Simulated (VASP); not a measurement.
# TcB2 (P6_3/mmc) in VASP: further runs, part 2 of 2

VASP 6.6.1. The steps go on from the part before.

**3. Single point, PBEsol+D4**

This run uses another cell than the first one, of 8.63 Å³/atom, 0.994 times its volume.

INCAR

```
PREC = Accurate ; ENCUT = 520
EDIFF = 1E-6 ; ISMEAR = -1
SIGMA = 0.1 ; LREAL = False
LASPH = True ; NELM = 60
ALGO = Normal ; ISIF = 2
LWAVE = False ; LCHARG = True
GGA = PS ; IVDW = 13
LELF = True ; LVHAR = True
NBANDS = 28
```

KPOINTS

```
regular mesh
0
Gamma
  10 10 4
```

POSCAR

```
TcB2
1.0
    2.8498318912      0.0000000000      0.0000000000
   -1.4249159456      2.4680268143      0.0000000000
    0.0000000000      0.0000000000      7.3644411232
Tc B
2 4
Direct
    0.3333333333      0.6666666667      0.2500000000
    0.6666666667      0.3333333333      0.7500000000
    0.3333333333      0.6666666667      0.9514230776
    0.6666666667      0.3333333333      0.0485769224
    0.6666666667      0.3333333333      0.4514230776
    0.3333333333      0.6666666667      0.5485769224
```

Potentials or basis: VASP PAW PBE potentials, release 64 (Tc_pv, B).

Started as:

```
cat potpaw_PBE.64/Tc_pv/POTCAR potpaw_PBE.64/B/POTCAR > POTCAR
mpirun -np 1 vasp_std > vasp.out
```

OUTCAR:

```text
PREC = Accurate
   ENCUT = 520
   EDIFF = 1E-6
   ISMEAR = -1
   LREAL = False
   LASPH = True
   NELM = 60
   ISIF = 2
   GGA = PS
   IVDW = 13

 ion  position               nearest neighbor table
   1  0.333  0.667  0.250-   3 2.20   6 2.20   4 2.22   5 2.22   4 2.22   5 2.22   5 2.22   4 2.22

   2  0.667  0.333  0.750-   4 2.20   5 2.20   3 2.22   6 2.22   3 2.22   6 2.22   3 2.22   6 2.22

   3  0.333  0.667  0.951-   4 1.79   4 1.79   4 1.79   1 2.20   2 2.22   2 2.22   2 2.22
   4  0.667  0.333  0.049-   3 1.79   3 1.79   3 1.79   2 2.20   1 2.22   1 2.22   1 2.22
   5  0.667  0.333  0.451-   6 1.79   6 1.79   6 1.79   2 2.20   1 2.22   1 2.22   1 2.22
   6  0.333  0.667  0.549-   5 1.79   5 1.79   5 1.79   1 2.20   2 2.22   2 2.22   2 2.22

  LATTYP: Found a hexagonal cell.
 ALAT       =     2.8498318912
 C/A-ratio  =     2.5841668577

  Lattice vectors:

 A1 = (   2.8498318912,   0.0000000000,   0.0000000000)
 A2 = (  -1.4249159456,   2.4680268143,   0.0000000000)
 A3 = (   0.0000000000,   0.0000000000,   7.3644411232)

Analysis of symmetry for initial positions (statically):
=====================================================================
 Subroutine PRICEL returns:
 Original cell was already a primitive cell.

 Routine SETGRP: Setting up the symmetry group for a
 hexagonal supercell.

 Subroutine GETGRP returns: Found 24 space group operations
 (whereof 12 operations were pure point group operations)
 out of a pool of 24 trial point group operations.

The static configuration has the point symmetry D_3d.
 The point group associated with its full space group is D_6h.

Analysis of symmetry for dynamics (positions and initial velocities):
=====================================================================
 Subroutine PRICEL returns:
 Original cell was already a primitive cell.

 Routine SETGRP: Setting up the symmetry group for a
 hexagonal supercell.

 Subroutine GETGRP returns: Found 24 space group operations
 (whereof 12 operations were pure point group operations)
 out of a pool of 24 trial point group operations.

The dynamic configuration has the point symmetry D_3d.
 The point group associated with its full space group is D_6h.

 Subroutine INISYM returns: Found 24 space group operations
 (whereof 12 operations are pure point group operations),
 and found     1 'primitive' translations

----------------------------------------------------------------------------------------

                                     Primitive cell

  volume of cell :      51.7975

  direct lattice vectors                    reciprocal lattice vectors
     2.849831891  0.000000000  0.000000000     0.350897891  0.202590992  0.000000000
    -1.424915946  2.468026814  0.000000000     0.000000000  0.405181984  0.000000000
     0.000000000  0.000000000  7.364441123     0.000000000  0.000000000  0.135787629

  length of vectors
     2.849831891  2.849831891  7.364441123     0.405181984  0.405181984  0.135787629

  position of ions in fractional coordinates (direct lattice)
     0.333333333  0.666666667  0.250000000
     0.666666667  0.333333333  0.750000000
     0.333333333  0.666666667  0.951423078
     0.666666667  0.333333333  0.048576922
     0.666666667  0.333333333  0.451423078
[... 30 lines left out ...]
     0.000000000  0.000000000  0.000000000

 Subroutine IBZKPT returns following result:
 ===========================================

 Found     42 irreducible k-points:

 Following reciprocal coordinates:
            Coordinates               Weight
  0.000000  0.000000  0.000000      1.000000
  0.100000  0.000000  0.000000      6.000000
  0.200000  0.000000  0.000000      6.000000
  0.300000  0.000000  0.000000      6.000000
  0.400000 -0.000000  0.000000      6.000000
  0.500000  0.000000  0.000000      3.000000
[... 16 lines left out ...]
  0.300000  0.100000  0.250000     24.000000
  0.400000  0.100000  0.250000     24.000000
 [... further k-points ...]
   k-points           NKPTS =     42   k-points in BZ     NKDIM =     42   number of bands    NBANDS=     28
   number of dos      NEDOS =    301   number of ions     NIONS =      6
   total plane-waves  NPLWV =  32256
   dimension x,y,z NGX =    24 NGY =   24 NGZ =   56
   dimension x,y,z NGXF=    48 NGYF=   48 NGZF=  112
   ions per type =               2   4
   NGX,Y,Z   is equivalent  to a cutoff of  14.00, 14.00, 12.64 a.u.
   NGXF,Y,Z  is equivalent  to a cutoff of  28.00, 28.00, 25.28 a.u.
 SYSTEM =  unknown system
   PREC   = accura    normal or accurate (medium, high low for compatibility)
   ISTART =      0    job   : 0-new  1-cont  2-samecut
   ICHARG =      2    charge: 1-file 2-atom 10-const
   ISPIN  =      1    spin polarized calculation?
   LNONCOLLINEAR =      F non collinear calculations
   LSORBIT =      F    spin-orbit coupling
   LASPH  =      T    aspherical Exc in radial PAW
   ENCUT  =  520.0 eV  38.22 Ry    6.18 a.u.   5.30  5.30 13.69*2*pi/ulx,y,z
   NELM   =     60;   NELMIN=  2; NELMDL= -5     # of ELM steps
   EDIFF  = 0.1E-05   stopping-criterion for ELM
   LREAL  =      F    real-space projection
[... 7 lines left out ...]
   TEBEG  =    0.0;   TEEND  =   0.0 temperature during run
   PSTRESS=    0.0 pullay stress
   NELECT =      38.0000    total number of electrons
   NUPDOWN=      -1.0000    fix difference up-down
   EMIN   =  10.00;   EMAX   =-10.00  energy-range for DOS
   EFERMI =   0.00;   METHOD = LEGACY
   ISMEAR =    -1;   SIGMA  =   0.10  broadening in eV -4-tet -1-fermi 0-gaus
   EFERMI_NEDOS =   21; number of points for ismear=-14 and -15
   IALGO  =     38    algorithm
   IMIX   =      4    mixing-type and parameters
     AMIX     =   0.40;   BMIX     =  1.00
     AMIX_MAG =   1.60;   BMIX_MAG =  1.00
  volume/ion in A,a.u.               =       8.63        58.26
  Fermi-wavevector in a.u.,A,eV,Ry     =   1.476499  2.790178 29.661358  2.180048
  Thomas-Fermi vector in A             =   2.591018
   LORBIT       =      0    0 simple, 1 ext, 2 COOP (PROOUT), +10 PAW based schemes
   GGA     = PS    functional components
   LHFCALC =     F    Hartree Fock is set to
   AEXX    =    0.0000 exact exchange contribution
   IVDW    =    13    specifies the selected vdW correction
   LEPSILON=     F    determine dielectric tensor
   LRPA    =     F    only Hartree local field effects (RPA)
 non-spin polarized calculation
  energy-cutoff  :      520.00
  volume of cell :       51.80
 maximum number of plane-waves:      1407
 NGX is ok and might be reduce to    24
   NGX = 11   NGY = 11   NGZ = 27

 number of electron      38.0000002 magnetization

 Free energy of the ion-electron system (eV)
  ---------------------------------------------------
  ext. energy  EPLUGINS =         0.00000000
  ---------------------------------------------------
  free energy    TOTEN  =       -53.58695474 eV

  energy without entropy =      -53.53822280  energy(sigma->0) =      -53.56258877

 E-fermi :  10.6721     XC(G=0): -13.4648

 val. band max:       10.6202090371   @ k =   0.3000   0.1000   0.2500
 cond. band min:      10.6831704860   @ k =   0.0000   0.0000   0.0000
 fundamental gap:      0.0629614489
 Fermi energy:        10.6720676752

 k-point     1 :       0.0000    0.0000    0.0000
  band No.  band energies     occupation
      1     -28.4765      2.00000
      2     -28.4389      2.00000
      3     -27.8901      2.00000
      4     -27.8901      2.00000
      5     -27.8878      2.00000
      6     -27.8878      2.00000
[... 733 lines left out ...]
     27      19.2769      0.00000
     28      20.0786      0.00000

 [... further k-points ...]

------------------------ aborting loop because EDIFF is reached ----------------------------------------

  DFT-D4 for vdW energy calculation

  Edisp (eV):   -1.49122

  FORCE on cell =-STRESS in cart. coord.  units (eV):
  Direction    XX          YY          ZZ          XY          YZ          ZX
  --------------------------------------------------------------------------------------
  -------------------------------------------------------------------------------------
  Total       1.23456     1.23456     1.17303    -0.00000    -0.00000     0.00000
  in kB      38.18671    38.18671    36.28352    -0.00000    -0.00000     0.00000
  external pressure =       37.55 kB  Pullay stress =        0.00 kB

 VOLUME and BASIS-vectors are now :
 -----------------------------------------------------------------------------
  energy-cutoff  :      520.00
  volume of cell :       51.80
      direct lattice vectors                 reciprocal lattice vectors
     2.849831891  0.000000000  0.000000000     0.350897891  0.202590992  0.000000000
    -1.424915946  2.468026814  0.000000000     0.000000000  0.405181984  0.000000000
     0.000000000  0.000000000  7.364441123     0.000000000  0.000000000  0.135787629

 POSITION                                       TOTAL-FORCE (eV/Angst)
 -----------------------------------------------------------------------------------
     -0.00000      1.64535      1.84111        -0.000000     -0.000000     -0.000000
      1.42492      0.82268      5.52333        -0.000000     -0.000000     -0.000000
     -0.00000      1.64535      7.00670        -0.000000      0.000000     -0.008302
      1.42492      0.82268      0.35774         0.000000      0.000000      0.008302
      1.42492      0.82268      3.32448         0.000000     -0.000000     -0.008302
     -0.00000      1.64535      4.03996        -0.000000      0.000000      0.008302
 -----------------------------------------------------------------------------------
    total drift:                                0.000000     -0.000000      0.000000

  FREE ENERGIE OF THE ION-ELECTRON SYSTEM (eV)
  ---------------------------------------------------
  free  energy   TOTEN  =       -55.0781780988 eV

  energy  without entropy=      -55.0294461516  energy(sigma->0) =      -55.05381213
```

OSZICAR:

```text
N       E                     dE             d eps       ncg     rms          rms(c)
DAV:   1     0.374973576882E+03    0.37497E+03   -0.21520E+04  2360   0.136E+03
DAV:   2    -0.458354343612E+02   -0.42081E+03   -0.41016E+03  2524   0.393E+02
DAV:   3    -0.609397796818E+02   -0.15104E+02   -0.14866E+02  2924   0.786E+01
DAV:   4    -0.611244787162E+02   -0.18470E+00   -0.18432E+00  2852   0.823E+00
DAV:   5    -0.611263351108E+02   -0.18564E-02   -0.18561E-02  2784   0.807E-01    0.416E+01
DAV:   6    -0.545738182402E+02    0.65525E+01   -0.34048E+01  2552   0.434E+01    0.649E+00
DAV:   7    -0.537621792840E+02    0.81164E+00   -0.76427E+00  2504   0.191E+01    0.980E+00
DAV:   8    -0.535885896812E+02    0.17359E+00   -0.51092E-01  2564   0.547E+00    0.371E-01
DAV:   9    -0.535871293654E+02    0.14603E-02   -0.19608E-02  2564   0.947E-01    0.153E-01
DAV:  10    -0.535870846189E+02    0.44746E-04   -0.22244E-03  2672   0.293E-01    0.143E-01
DAV:  11    -0.535869551325E+02    0.12949E-03   -0.45702E-04  2600   0.157E-01    0.999E-03
DAV:  12    -0.535869548747E+02    0.25782E-06   -0.19345E-05  2656   0.264E-02    0.442E-03
DAV:  13    -0.535869547444E+02    0.13028E-06   -0.62146E-07  1604   0.485E-03
   1 F= -.55078178E+02 E0= -.55053812E+02  d E =-.487319E-01
```

stdout:

```text
POSCAR found type information on POSCAR TcB
 POSCAR found :  2 types and       6 ions
 scaLAPACK will be used
 -----------------------------------------------------------------------------
|                                                                             |
|                                                                             |
|     You enforced a specific xc type in the INCAR file but a different       |
|     I HOPE YOU KNOW WHAT YOU ARE DOING!                                     |
|                                                                             |
 -----------------------------------------------------------------------------

 LDA part: xc-table for (Slater+PW92), standard interpolation
 POSCAR, INCAR and KPOINTS ok, starting setup
 FFT: planning ... GRIDC
 FFT: planning ... GRID_SOFT
 FFT: planning ... GRID
 WAVECAR not read
 entering main loop
```

Run time: 43 s. Hardware: 1 thread of Intel Xeon Platinum 8488C (Sapphire Rapids), shared host; peak memory 0.2 GiB.

Results:

```
Free energy                : -55.0782 eV
Pressure                   : 3.8 GPa
Largest force              : 0.008 eV/Å
Band gap on the k mesh     : zero (band 19 reaches 12.40 eV, above the bottom of band 20 at 9.63 eV)
Dispersion energy per atom : -0.249 eV
```

Forces on the atoms (eV/Å):
```
Tc   0.000  0.000  0.000
Tc   0.000  0.000  0.000
B    0.000  0.000 -0.008
B    0.000  0.000  0.008
B    0.000  0.000 -0.008
B    0.000  0.000  0.008
```

Caveat: the PAW data sets were made with another functional, which shifts forces and pressure a little; pairwise dispersion overbinds metals, which lowers pressure and volume.
